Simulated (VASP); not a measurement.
# YTl (Pm-3m) in VASP: elastic constants with PBE

Aim: the elastic constants of YTl with PBE.

Everything below comes from runs of VASP 6.6.1. Logs are shortened: lines on timing, memory, paths and dates and some standing lists are left out, and cuts for length are marked.

### 1 The structure

It takes space group Pm-3m (No. 221, cubic). The conventional cell has a = 3.807 Å, b = 3.807 Å, c = 3.807 Å, α = 90.00°, β = 90.00°, γ = 90.00°. Around Y (site symmetry m-3m) lie 8 Tl at 3.30 Å. Tl (site symmetry m-3m) has 8 Y at 3.30 Å as nearest neighbours.

### 2 Elastic constants, PBE

INCAR reads:

```
SYSTEM = YTl
PREC = Accurate
ENCUT = 600
EDIFF = 1E-8
ISMEAR = -1
SIGMA = 0.15
LREAL = .FALSE.
LASPH = .TRUE.
NELM = 100
ALGO = Normal
ISIF = 3
LWAVE = .FALSE.
LCHARG = .TRUE.
GGA = PE
NBANDS = 19
IBRION = 6
NFREE = 2
POTIM = 0.015
NSW = 1
```

KPOINTS reads:

```
regular mesh
0
G
  12 12 12
  0 0 0
```

POSCAR reads:

```
YTl
1.0
    3.8071917986      0.0000000000      0.0000000000
    0.0000000000      3.8071917986      0.0000000000
    0.0000000000      0.0000000000      3.8071917986
Y Tl
1 1
Direct
    0.5000000000      0.5000000000      0.5000000000
    0.0000000000      0.0000000000      0.0000000000
```

Potentials or basis: VASP PAW PBE potentials, release 64 (Y_sv, Tl_d).

On the command line:

```sh
$ cat potpaw_PBE.64/Y_sv/POTCAR potpaw_PBE.64/Tl_d/POTCAR > POTCAR
$ mpirun -np 1 vasp_std > vasp.out
```

OUTCAR:

```text
SYSTEM = YTl
   PREC = Accurate
   ENCUT = 600
   EDIFF = 1E-8
   ISMEAR = -1
   LREAL = .FALSE.
   LASPH = .TRUE.
   NELM = 100
   ISIF = 3
   GGA = PE
   IBRION = 6
   NFREE = 2
   POTIM = 0.015
   NSW = 1

 ion  position               nearest neighbor table
   1  0.500  0.500  0.500-   2 3.30   2 3.30   2 3.30   2 3.30   2 3.30   2 3.30   2 3.30   2 3.30

   2  0.000  0.000  0.000-   1 3.30   1 3.30   1 3.30   1 3.30   1 3.30   1 3.30   1 3.30   1 3.30

  LATTYP: Found a simple cubic cell.
 ALAT       =     3.8071917986

  Lattice vectors:

 A1 = (   3.8071917986,   0.0000000000,   0.0000000000)
 A2 = (   0.0000000000,   3.8071917986,   0.0000000000)
 A3 = (   0.0000000000,   0.0000000000,   3.8071917986)

Analysis of symmetry for initial positions (statically):
=====================================================================
 Subroutine PRICEL returns:
 Original cell was already a primitive cell.

 Routine SETGRP: Setting up the symmetry group for a
 simple cubic supercell.

 Subroutine GETGRP returns: Found 48 space group operations
 (whereof 48 operations were pure point group operations)
 out of a pool of 48 trial point group operations.

The static configuration has the point symmetry O_h .

Analysis of symmetry for dynamics (positions and initial velocities):
=====================================================================
 Subroutine PRICEL returns:
 Original cell was already a primitive cell.

 Routine SETGRP: Setting up the symmetry group for a
 simple cubic supercell.

 Subroutine GETGRP returns: Found 48 space group operations
 (whereof 48 operations were pure point group operations)
 out of a pool of 48 trial point group operations.

The dynamic configuration has the point symmetry O_h .

 Subroutine INISYM returns: Found 48 space group operations
 (whereof 48 operations are pure point group operations),
 and found     1 'primitive' translations

----------------------------------------------------------------------------------------

                                     Primitive cell

  volume of cell :      55.1841

  direct lattice vectors                    reciprocal lattice vectors
     3.807191799  0.000000000  0.000000000     0.262660789  0.000000000  0.000000000
     0.000000000  3.807191799  0.000000000     0.000000000  0.262660789  0.000000000
     0.000000000  0.000000000  3.807191799     0.000000000  0.000000000  0.262660789

  length of vectors
     3.807191799  3.807191799  3.807191799     0.262660789  0.262660789  0.262660789

  position of ions in fractional coordinates (direct lattice)
     0.500000000  0.500000000  0.500000000
     0.000000000  0.000000000  0.000000000

  ion indices of the primitive-cell ions
   primitive index   ion index
                 1           1
                 2           2

----------------------------------------------------------------------------------------

 KPOINTS: regular mesh

Automatic generation of k-mesh.
 Grid dimensions read from file:
 generate k-points for:   12   12   12

 Generating k-lattice:

  Cartesian coordinates                     Fractional coordinates (reciprocal lattice)
     0.021888399  0.000000000  0.000000000     0.083333333  0.000000000  0.000000000
     0.000000000  0.021888399  0.000000000     0.000000000  0.083333333  0.000000000
[... 103 lines left out ...]
  ext. energy  EPLUGINS =         0.00000000
  ---------------------------------------------------
  free energy    TOTEN  =        -9.46789425 eV

  energy without entropy =       -9.35598162  energy(sigma->0) =       -9.41193794

------------------------ aborting loop because EDIFF is reached ----------------------------------------

  FORCE on cell =-STRESS in cart. coord.  units (eV):
  Direction    XX          YY          ZZ          XY          YZ          ZX
  --------------------------------------------------------------------------------------
  -------------------------------------------------------------------------------------
  Total       -0.0097584     -0.0097584     -0.0097584      0.0000000      0.0000000     -0.0000000
  in kB       -0.2833195     -0.2833195     -0.2833195      0.0000000      0.0000000     -0.0000000
  external PRESSURE =      -0.2833195 kB  Pullay stress =       0.0000000 kB
[... 89 lines left out ...]
  FREE ENERGIE OF THE ION-ELECTRON SYSTEM (eV)
  ---------------------------------------------------
  free  energy   TOTEN  =        -9.4655592645 eV

  energy  without entropy=       -9.3554733636  energy(sigma->0) =       -9.41051631

[... ionic steps 4 to 14 ...]

--------------------------------------- Ionic step       15  -------------------------------------------

 number of electron      24.0000005 magnetization

------------------------ aborting loop because EDIFF is reached ----------------------------------------
[... 67 lines left out ...]
--------------------------------------- Ionic step       17  -------------------------------------------

 number of electron      24.0000004 magnetization

 Free energy of the ion-electron system (eV)
  ---------------------------------------------------
  ext. energy  EPLUGINS =         0.00000000
  ---------------------------------------------------
  free energy    TOTEN  =        -9.46764584 eV

  energy without entropy =       -9.35575934  energy(sigma->0) =       -9.41170259

 E-fermi :   5.7705     XC(G=0): -10.2770

 val. band max:        5.7602407601   @ k =   0.1667   0.0833   0.5000
 cond. band min:       5.7848907245   @ k =   0.0000   0.4167   0.0000
 fundamental gap:      0.0246499644
 Fermi energy:         5.7705271895

 k-point     1 :       0.0000    0.0000    0.0000
  band No.  band energies     occupation
      1     -37.4549      2.00000
      2     -17.3669      2.00000
      3     -17.3669      2.00000
      4     -17.3669      2.00000
      5      -5.8798      2.00000
      6      -5.8797      2.00000
[... 505 lines left out ...]
      6      -5.7703      2.00000
[... 11 lines left out ...]
     18      11.5586      0.00000
     19      12.2664      0.00000

 [... further k-points ...]

------------------------ aborting loop because EDIFF is reached ----------------------------------------

  FORCE on cell =-STRESS in cart. coord.  units (eV):
  Direction    XX          YY          ZZ          XY          YZ          ZX
  --------------------------------------------------------------------------------------
  -------------------------------------------------------------------------------------
  Total       -0.0100266     -0.0092608     -0.0092608      0.0000000     -0.0000000     -0.0000000
  in kB       -0.2911064     -0.2688717     -0.2688717      0.0000000     -0.0000000     -0.0000000
  external PRESSURE =      -0.2762832 kB  Pullay stress =       0.0000000 kB
[... 17 lines left out ...]
  FREE ENERGIE OF THE ION-ELECTRON SYSTEM (eV)
  ---------------------------------------------------
  free  energy   TOTEN  =        -9.4676458368 eV

  energy  without entropy=       -9.3557593388  energy(sigma->0) =       -9.41170259

 INTERNAL STRAIN TENSORS FROM STRAINED CELLS
 ============================================

 INTERNAL STRAIN TENSOR FOR ION    1 for displacements in x,y,z  (eV/Angst):
          X           Y           Z          XY          YZ          ZX
  --------------------------------------------------------------------------------
  x     0.00000     0.00000     0.00000     0.00000     0.00000     0.00000
  y     0.00000     0.00000     0.00000     0.00000     0.00000     0.00000
  z     0.00000     0.00000     0.00000     0.00000     0.00000     0.00000

 INTERNAL STRAIN TENSORS FROM DISPLACED ATOMS
 ============================================

 INTERNAL STRAIN TENSOR FOR ION    1 for displacements in x,y,z  (eV/Angst):
          X           Y           Z          XY          YZ          ZX
  --------------------------------------------------------------------------------
  x     0.00000     0.00000     0.00000     0.00000     0.00000     0.00000
  y     0.00000     0.00000     0.00000     0.00000     0.00000     0.00000
  z     0.00000     0.00000     0.00000     0.00000     0.00000     0.00000

 INTERNAL STRAIN TENSOR FOR ION    2 for displacements in x,y,z  (eV/Angst):
          X           Y           Z          XY          YZ          ZX
  --------------------------------------------------------------------------------
  x     0.00000     0.00000     0.00000     0.00000     0.00000     0.00000
  y     0.00000     0.00000     0.00000     0.00000     0.00000     0.00000
  z     0.00000     0.00000     0.00000     0.00000     0.00000     0.00000

 Eigenvectors and eigenvalues of the dynamical matrix
 ----------------------------------------------------

   1 f  =    2.945582 THz    18.507637 2PiTHz   98.254039 cm-1    12.181943 meV
             X         Y         Z           dx          dy          dz
      1.903596  1.903596  1.903596     0.834781   -0.000000   -0.000000
      0.000000  0.000000  0.000000    -0.550582    0.000000    0.000000
[... 21 lines left out ...]
   6 f/i=    0.000009 THz     0.000055 2PiTHz    0.000292 cm-1     0.000036 meV
             X         Y         Z           dx          dy          dz
      1.903596  1.903596  1.903596    -0.492281    0.246576   -0.000000
      0.000000  0.000000  0.000000    -0.746386    0.373854    0.000000

--------------------------------------------------------------------------------------------------------

 ELASTIC MODULI CONTR FROM IONIC RELAXATION (kBar)
 Direction    XX          YY          ZZ          XY          YZ          ZX
 --------------------------------------------------------------------------------
 XX           0.0000      0.0000      0.0000      0.0000      0.0000      0.0000
 YY           0.0000      0.0000      0.0000      0.0000      0.0000      0.0000
 ZZ           0.0000      0.0000      0.0000      0.0000      0.0000      0.0000
 XY           0.0000      0.0000      0.0000      0.0000      0.0000      0.0000
 YZ           0.0000      0.0000      0.0000      0.0000      0.0000      0.0000
 ZX           0.0000      0.0000      0.0000      0.0000      0.0000      0.0000
 --------------------------------------------------------------------------------

 TOTAL ELASTIC MODULI (kBar)
 Direction    XX          YY          ZZ          XY          YZ          ZX
 --------------------------------------------------------------------------------
 XX         622.4581    502.1809    502.1809      0.0000      0.0000      0.0000
 YY         502.1809    622.4581    502.1809      0.0000      0.0000      0.0000
 ZZ         502.1809    502.1809    622.4581      0.0000     -0.0000     -0.0000
 XY           0.0000      0.0000      0.0000    286.5951      0.0000      0.0000
 YZ           0.0000      0.0000     -0.0000      0.0000    286.5951      0.0000
 ZX           0.0000      0.0000     -0.0000      0.0000      0.0000    286.5951
 --------------------------------------------------------------------------------
```

It took 25 min on 1 thread of Intel Xeon 6975P-C (Granite Rapids), shared host; peak memory 1.1 GiB.

Results:

```
Elastic constants C11, C12, C44                         : 62, 50, 29 GPa
Voigt bulk modulus                                      : 54 GPa
Highest phonon frequency at Γ, LO-TO splitting left out : 98 cm⁻¹
```

Phonon frequencies in cm⁻¹ (negative: imaginary):
| q point | frequencies |
| --- | --- |
| (0.000, 0.000, 0.000) | 0 0 0 98 98 98 |

Elastic tensor in Voigt notation (GPa, in the Cartesian axes of the cell as first typed):
```
62 50 50  0  0  0
50 62 50  0  0  0
50 50 62  0  0  0
 0  0  0 29  0  0
 0  0  0  0 29  0
 0  0  0  0  0 29
```

Clamped-ion elastic tensor (GPa):
```
62 50 50  0  0  0
50 62 50  0  0  0
50 50 62  0  0  0
 0  0  0 29  0  0
 0  0  0  0 29  0
 0  0  0  0  0 29
```
